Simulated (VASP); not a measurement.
# CdPd (P4mm) in VASP: a series of runs

One crystal, CdPd, is run at these levels: r2SCAN; tasks: single point.

Program: VASP 6.6.1. These are calculated values, not measurements. Logs are shortened: lines on timing, memory, paths and dates and some standing lists are left out, and cuts for length are marked.

### Step 1. The cell of the first run

Symmetry: P4mm, No. 99, tetragonal system. Conventional cell: a = 3.028 Å, b = 3.028 Å, c = 3.631 Å, α = 90.00°, β = 90.00°, γ = 90.00°. Around Cd (site symmetry 4mm) lie 8 Pd at 2.74 to 2.87 Å and 4 Cd at 3.03 Å. Pd (site symmetry 4mm) has 8 Cd at 2.74 to 2.87 Å and 4 Pd at 3.03 Å as nearest neighbours.

### Step 2. Single point, r2SCAN

POSCAR reads:

```
CdPd
1.0
    3.0276000000      0.0000000000      0.0000000000
    0.0000000000      3.0276000000      0.0000000000
    0.0000000000      0.0000000000      3.6310000000
Cd Pd
1 1
Direct
    0.0000000000      0.0000000000      0.0000000000
    0.5000000000      0.5000000000      0.5275406224
```

INCAR.step1 reads:

```
SYSTEM = CdPd
ALGO = Normal
EDIFF = 1E-4
ENCUT = 520
GGA = PE
ISMEAR = 0
LASPH = .True.
LCHARG = .False.
LREAL = .False.
LWAVE = .True.
NBANDS = 18
NELM = 100
PREC = Accurate
SIGMA = 0.15
```

INCAR.step2 reads:

```
SYSTEM = CdPd
ALGO = Normal
EDIFF = 1E-6
ENCUT = 520
ISIF = 2
ISMEAR = 0
ISTART = 1
LASPH = .True.
LCHARG = .False.
LMIXTAU = .True.
LREAL = .False.
LWAVE = .False.
METAGGA = R2SCAN
NBANDS = 18
NELM = 100
PREC = Accurate
SIGMA = 0.15
```

KPOINTS reads:

```
k-points
0
Gamma
  16 16 14
  0 0 0
```

Potentials or basis: VASP PAW PBE potentials, release 64 (Cd, Pd).

Command:

```bash
$ cat potpaw_PBE.64/Cd/POTCAR potpaw_PBE.64/Pd/POTCAR > POTCAR
$ cp INCAR.step1 INCAR
$ mpirun -np 1 vasp_std > vasp.out
$ cp INCAR.step2 INCAR
$ mpirun -np 1 vasp_std > vasp.out
```

OUTCAR:

```text
SYSTEM = CdPd
   EDIFF = 1E-6
   ENCUT = 520
   ISIF = 2
   ISMEAR = 0
   ISTART = 1
   LASPH = .True.
   LREAL = .False.
   METAGGA = R2SCAN
   NELM = 100
   PREC = Accurate

 ion  position               nearest neighbor table
   1  0.000  0.000  0.000-   2 2.74   2 2.74   2 2.74   2 2.74   2 2.87   2 2.87   2 2.87   2 2.87

   2  0.500  0.500  0.528-   1 2.74   1 2.74   1 2.74   1 2.74   1 2.87   1 2.87   1 2.87   1 2.87

  LATTYP: Found a simple tetragonal cell.
 ALAT       =     3.0276000000
 C/A-ratio  =     1.1992997754

  Lattice vectors:

 A1 = (   3.0276000000,   0.0000000000,   0.0000000000)
 A2 = (   0.0000000000,   3.0276000000,   0.0000000000)
 A3 = (   0.0000000000,   0.0000000000,   3.6310000000)

Analysis of symmetry for initial positions (statically):
=====================================================================
 Subroutine PRICEL returns:
 Original cell was already a primitive cell.

 Routine SETGRP: Setting up the symmetry group for a
 simple tetragonal supercell.

 Subroutine GETGRP returns: Found  8 space group operations
 (whereof  8 operations were pure point group operations)
 out of a pool of 16 trial point group operations.

The static configuration has the point symmetry C_4v.

Analysis of symmetry for dynamics (positions and initial velocities):
=====================================================================
 Subroutine PRICEL returns:
 Original cell was already a primitive cell.

 Routine SETGRP: Setting up the symmetry group for a
 simple tetragonal supercell.

 Subroutine GETGRP returns: Found  8 space group operations
 (whereof  8 operations were pure point group operations)
 out of a pool of 16 trial point group operations.

The dynamic configuration has the point symmetry C_4v.

 Subroutine INISYM returns: Found  8 space group operations
 (whereof  8 operations are pure point group operations),
 and found     1 'primitive' translations

----------------------------------------------------------------------------------------

                                     Primitive cell

  volume of cell :      33.2831

  direct lattice vectors                    reciprocal lattice vectors
     3.027600000  0.000000000  0.000000000     0.330294623  0.000000000  0.000000000
     0.000000000  3.027600000  0.000000000     0.000000000  0.330294623  0.000000000
     0.000000000  0.000000000  3.631000000     0.000000000  0.000000000  0.275406224

  length of vectors
     3.027600000  3.027600000  3.631000000     0.330294623  0.330294623  0.275406224

  position of ions in fractional coordinates (direct lattice)
     0.000000000  0.000000000  0.000000000
     0.500000000  0.500000000  0.527540622

  ion indices of the primitive-cell ions
   primitive index   ion index
                 1           1
                 2           2

----------------------------------------------------------------------------------------

 KPOINTS: k-points

Automatic generation of k-mesh.
 Grid dimensions read from file:
 generate k-points for:   16   16   14

 Generating k-lattice:

  Cartesian coordinates                     Fractional coordinates (reciprocal lattice)
     0.020643414  0.000000000  0.000000000     0.062500000  0.000000000  0.000000000
     0.000000000  0.020643414  0.000000000     0.000000000  0.062500000  0.000000000
     0.000000000  0.000000000  0.019671873     0.000000000  0.000000000  0.071428571

  Length of vectors
     0.020643414  0.020643414  0.019671873

  Shift w.r.t. Gamma in fractional coordinates (k-lattice)
     0.000000000  0.000000000  0.000000000

 Subroutine IBZKPT returns following result:
 ===========================================

 Found    360 irreducible k-points:

 Following reciprocal coordinates:
            Coordinates               Weight
  0.000000  0.000000  0.000000      1.000000
  0.062500  0.000000  0.000000      4.000000
  0.125000  0.000000  0.000000      4.000000
  0.187500  0.000000  0.000000      4.000000
  0.250000  0.000000  0.000000      4.000000
  0.312500  0.000000  0.000000      4.000000
[... 16 lines left out ...]
  0.437500  0.125000  0.000000      8.000000
  0.500000  0.125000  0.000000      4.000000
 [... further k-points ...]
   k-points           NKPTS =    360   k-points in BZ     NKDIM =    360   number of bands    NBANDS=     18
   number of dos      NEDOS =    301   number of ions     NIONS =      2
   total plane-waves  NPLWV =  16128
   dimension x,y,z NGX =    24 NGY =   24 NGZ =   28
   dimension x,y,z NGXF=    48 NGYF=   48 NGZF=   56
   ions per type =               1   1
   NGX,Y,Z   is equivalent  to a cutoff of  13.18, 13.18, 12.82 a.u.
   NGXF,Y,Z  is equivalent  to a cutoff of  26.36, 26.36, 25.64 a.u.
 SYSTEM =  CdPd
   PREC   = accura    normal or accurate (medium, high low for compatibility)
   ISTART =      1    job   : 0-new  1-cont  2-samecut
   ICHARG =      0    charge: 1-file 2-atom 10-const
   ISPIN  =      1    spin polarized calculation?
   LNONCOLLINEAR =      F non collinear calculations
   LSORBIT =      F    spin-orbit coupling
   LASPH  =      T    aspherical Exc in radial PAW
   ENCUT  =  520.0 eV  38.22 Ry    6.18 a.u.   5.63  5.63  6.75*2*pi/ulx,y,z
   NELM   =    100;   NELMIN=  2; NELMDL=  0     # of ELM steps
   EDIFF  = 0.1E-05   stopping-criterion for ELM
   LREAL  =      F    real-space projection
   EDIFFG = 0.1E-04   stopping-criterion for IOM
   NSW    =      0    number of steps for IOM
   IBRION =     -1    ionic relax: 0-MD 1-quasi-New 2-CG
   NFREE  =      0    steps in history (QN), initial steepest desc. (CG)
   ISIF   =      2    stress and relaxation
   ISYM   =      2    0-nonsym 1-usesym 2-fastsym
   POTIM  = 0.5000    time-step for ionic-motion
   TEBEG  =    0.0;   TEEND  =   0.0 temperature during run
   PSTRESS=    0.0 pullay stress
   NELECT =      22.0000    total number of electrons
   NUPDOWN=      -1.0000    fix difference up-down
   EMIN   =  10.00;   EMAX   =-10.00  energy-range for DOS
   EFERMI =   0.00;   METHOD = LEGACY
   ISMEAR =     0;   SIGMA  =   0.15  broadening in eV -4-tet -1-fermi 0-gaus
   EFERMI_NEDOS =   21; number of points for ismear=-14 and -15
   IALGO  =     38    algorithm
   IMIX   =      4    mixing-type and parameters
     AMIX     =   0.40;   BMIX     =  1.00
     AMIX_MAG =   1.60;   BMIX_MAG =  1.00
  volume/ion in A,a.u.               =      16.64       112.30
  Fermi-wavevector in a.u.,A,eV,Ry     =   1.426072  2.694884 27.669896  2.033680
  Thomas-Fermi vector in A             =   2.546388
   LORBIT       =      0    0 simple, 1 ext, 2 COOP (PROOUT), +10 PAW based schemes
   METAGGA = R2SCAN    functional components
   LHFCALC =     F    Hartree Fock is set to
   AEXX    =    0.0000 exact exchange contribution
   IVDW    =     0    specifies the selected vdW correction
   LEPSILON=     F    determine dielectric tensor
   LRPA    =     F    only Hartree local field effects (RPA)
 non-spin polarized calculation
 Gauss-broadening in eV      SIGMA  =   0.15
  energy-cutoff  :      520.00
  volume of cell :       33.28
 maximum number of plane-waves:       914
 NGX is ok and might be reduce to    24
   NGX = 11   NGY = 11   NGZ = 13

 number of electron      21.9999993 magnetization

 Free energy of the ion-electron system (eV)
  ---------------------------------------------------
  ext. energy  EPLUGINS =         0.00000000
  ---------------------------------------------------
  free energy    TOTEN  =       -43.89669078 eV

  energy without entropy =      -43.89082133  energy(sigma->0) =      -43.89375605

 E-fermi :   6.4121     XC(G=0): -13.3339

 val. band max:        6.4075663414   @ k =   0.2500   0.0000   0.3571
 cond. band min:       6.4199008680   @ k =   0.5000   0.5000   0.0000
 fundamental gap:      0.0123345265
 Fermi energy:         6.4121037604

 k-point     1 :       0.0000    0.0000    0.0000
  band No.  band energies     occupation
      1      -3.5631      2.00000
      2      -3.3636      2.00000
      3      -2.5139      2.00000
      4      -2.4795      2.00000
      5      -2.4795      2.00000
      6      -2.2460      2.00000
[... 10 lines left out ...]
     17      21.8912      0.00000
     18      23.5319      0.00000

 k-point     2 :       0.0625    0.0000    0.0000
  band No.  band energies     occupation
      1      -3.5383      2.00000
      2      -3.3364      2.00000
      3      -2.4970      2.00000
      4      -2.4735      2.00000
      5      -2.4414      2.00000
      6      -2.2603      2.00000
[... 10 lines left out ...]
     17      22.4470      0.00000
     18      23.5617      0.00000

 k-point     3 :       0.1250    0.0000    0.0000
  band No.  band energies     occupation
      1      -3.4794      2.00000
      2      -3.2516      2.00000
      3      -2.5422      2.00000
      4      -2.4564      2.00000
      5      -2.3008      2.00000
      6      -2.2232      2.00000
[... 10 lines left out ...]
     17      23.5411      0.00000
     18      24.0614      0.00000

 k-point     4 :       0.1875    0.0000    0.0000
  band No.  band energies     occupation
      1      -3.4108      2.00000
      2      -3.1160      2.00000
      3      -2.6097      2.00000
      4      -2.4309      2.00000
      5      -2.3606      2.00000
      6      -1.8486      2.00000
[... 375 lines left out ...]
      4      -2.6489      2.00000
      5      -2.4592      2.00000
      6       0.4366      2.00000
[... 10 lines left out ...]
     17      20.2838      0.00000
     18      21.0822      0.00000

 k-point    23 :       0.4375    0.1250    0.0000
  band No.  band energies     occupation
      1      -3.0431      2.00000
      2      -2.9068      2.00000
      3      -2.7729      2.00000
      4      -2.5662      2.00000
      5      -2.4528      2.00000
      6       1.2042      2.00000
[... 10 lines left out ...]
     17      19.3211      0.00000
     18      20.0838      0.00000

 k-point    24 :       0.5000    0.1250    0.0000
  band No.  band energies     occupation
      1      -3.0298      2.00000
      2      -2.9239      2.00000
      3      -2.7889      2.00000
      4      -2.5376      2.00000
      5      -2.4503      2.00000
      6       1.6739      2.00000
[... 10 lines left out ...]
     17      18.4151      0.00000
     18      19.6855      0.00000

 [... further k-points ...]
[... 5 lines left out ...]
  --------------------------------------------------------------------------------------
  -------------------------------------------------------------------------------------
  Total        0.8420834      0.8420834      0.8978723      0.0000000      0.0000000      0.0000000
  in kB       40.5361465     40.5361465     43.2217092      0.0000000      0.0000000      0.0000000
  external PRESSURE =      41.4313340 kB  Pullay stress =       0.0000000 kB

 VOLUME and BASIS-vectors are now :
 -----------------------------------------------------------------------------
  energy-cutoff  :      520.00
  volume of cell :       33.28
      direct lattice vectors                 reciprocal lattice vectors
     3.027600000  0.000000000  0.000000000     0.330294623  0.000000000  0.000000000
     0.000000000  3.027600000  0.000000000     0.000000000  0.330294623  0.000000000
     0.000000000  0.000000000  3.631000000     0.000000000  0.000000000  0.275406224

 POSITION                                       TOTAL-FORCE (eV/Angst)
 -----------------------------------------------------------------------------------
      0.00000      0.00000      0.00000         0.000000      0.000000      0.718693
      1.51380      1.51380      1.91550        -0.000000     -0.000000     -0.718693
 -----------------------------------------------------------------------------------
    total drift:                                0.000000      0.000000     -0.000271

  FREE ENERGIE OF THE ION-ELECTRON SYSTEM (eV)
  ---------------------------------------------------
  free  energy   TOTEN  =       -43.8966907811 eV

  energy  without entropy=      -43.8908213270  energy(sigma->0) =      -43.89375605
```

It took 3.3 min on 1 thread of Intel Xeon 6975P-C (Granite Rapids), shared host; peak memory 0.33 GiB.

What came out:

| Quantity | Value |
| --- | --- |
| Free energy | -43.8967 eV |
| Pressure | 4.1 GPa |
| Largest force | 0.719 eV/Å |
| Band gap on the k mesh | none (metal or under the smearing width) |

Forces on the atoms (eV/Å):
```
Cd   0.000  0.000  0.719
Pd   0.000  0.000 -0.719
```

Stress tensor (GPa, compression positive):
```
4.05 0.00 0.00
0.00 4.05 0.00
0.00 0.00 4.32
```

Levels at points of the mesh, in eV from the Fermi level:
| k point | band 7 | band 8 | band 9 | band 10 | band 11 | band 12 | band 13 | band 14 | band 15 | band 16 |
| --- | --- | --- | --- | --- | --- | --- | --- | --- | --- | --- |
| (0.00, 0.00, 0.00) | -3.78 | -3.43 | -1.94 | -1.94 | -1.66 | 3.36 | 8.64 | 8.64 | 9.58 | 15.04 |
| (0.50, 0.00, 0.00) | -3.74 | -3.70 | -3.45 | -2.68 | -2.13 | 0.18 | 10.18 | 10.48 | 11.40 | 12.58 |
| (0.50, 0.50, 0.00) | -2.46 | -2.42 | -2.42 | -1.00 | 0.01 | 0.01 | 5.03 | 5.63 | 11.13 | 12.04 |
| (0.00, 0.00, 0.50) | -5.38 | -4.04 | -2.61 | -2.61 | -1.85 | -1.76 | 13.48 | 13.48 | 14.04 | 14.40 |
| (0.50, 0.00, 0.50) | -3.43 | -2.20 | -1.96 | -1.70 | -1.30 | -0.75 | 3.38 | 3.89 | 14.71 | 15.06 |
| (0.50, 0.50, 0.50) | -4.34 | -4.34 | -1.82 | -0.99 | 4.20 | 5.51 | 5.51 | 6.20 | 6.20 | 6.26 |

Caveat: the PAW data sets were made with another functional, which shifts forces and pressure a little.

### Step 3. Single point, r2SCAN

Changes to POSCAR since step 2:

```diff
@@ -9,2 +9,2 @@
     0.0000000000      0.0000000000      0.0000000000
-    0.5000000000      0.5000000000      0.5275406224
+    0.5000000000      0.5000000000      0.4586890664
```

INCAR.step1 reads:

```
SYSTEM = CdPd
ALGO = Normal ; EDIFF = 1E-4
ENCUT = 520 ; GGA = PE
ISMEAR = 0 ; LASPH = .True.
LCHARG = .False. ; LREAL = .False.
LWAVE = .True. ; NBANDS = 18
NELM = 100 ; PREC = Accurate
SIGMA = 0.15
```

INCAR.step2 reads:

```
SYSTEM = CdPd
ALGO = Normal ; EDIFF = 1E-6
ENCUT = 520 ; ISIF = 2
ISMEAR = 0 ; ISTART = 1
LASPH = .True. ; LCHARG = .False.
LMIXTAU = .True. ; LREAL = .False.
LWAVE = .False. ; METAGGA = R2SCAN
NBANDS = 18 ; NELM = 100
PREC = Accurate ; SIGMA = 0.15
```

KPOINTS is that of step 2.

Potentials or basis: VASP PAW PBE potentials, release 64 (Cd, Pd).

Command:

```bash
$ cat potpaw_PBE.64/Cd/POTCAR potpaw_PBE.64/Pd/POTCAR > POTCAR
$ cp INCAR.step1 INCAR
$ mpirun -np 1 vasp_std > vasp.out
$ cp INCAR.step2 INCAR
$ mpirun -np 1 vasp_std > vasp.out
```

Wall time 6.6 min (1 thread of Intel Xeon Platinum 8259CL at 2.50GHz (Skylake/Cascade Lake), shared host); peak memory 0.34 GiB.

Results (log left out):

```yaml
Free_energy: -43.8517 eV
Pressure: 5.1 GPa
Largest_force: 1.083 eV/Å
Band_gap_on_the_k_mesh: none (metal or under the smearing width)
```

Forces in eV/Å, atoms in the order of the input:
```
Cd   0.000  0.000 -1.083
Pd   0.000  0.000  1.083
```

Stress tensor (GPa, compression positive):
```
5.17 0.00 0.00
0.00 5.17 0.00
0.00 0.00 5.00
```

Levels at points of the mesh, in eV from the Fermi level:
| k point | band 7 | band 8 | band 9 | band 10 | band 11 | band 12 | band 13 | band 14 | band 15 | band 16 |
| --- | --- | --- | --- | --- | --- | --- | --- | --- | --- | --- |
| (0.00, 0.00, 0.00) | -3.79 | -3.45 | -1.95 | -1.95 | -1.67 | 3.42 | 8.65 | 8.65 | 9.51 | 15.02 |
| (0.50, 0.00, 0.00) | -3.79 | -3.70 | -3.38 | -2.69 | -2.12 | 0.17 | 9.90 | 10.35 | 11.70 | 12.74 |
| (0.50, 0.50, 0.00) | -2.47 | -2.45 | -2.45 | -1.01 | 0.02 | 0.02 | 5.03 | 5.64 | 11.20 | 12.09 |
| (0.00, 0.00, 0.50) | -5.29 | -4.04 | -2.61 | -2.61 | -1.83 | -1.77 | 13.41 | 13.41 | 14.04 | 14.48 |
| (0.50, 0.00, 0.50) | -3.44 | -2.20 | -1.96 | -1.74 | -1.25 | -0.75 | 3.37 | 3.88 | 14.73 | 15.07 |
| (0.50, 0.50, 0.50) | -4.34 | -4.34 | -1.82 | -1.00 | 4.20 | 5.35 | 5.35 | 6.25 | 6.38 | 6.38 |

Caveat: the PAW data sets were made with another functional, which shifts forces and pressure a little.

(Continued in part 2 of 2.)
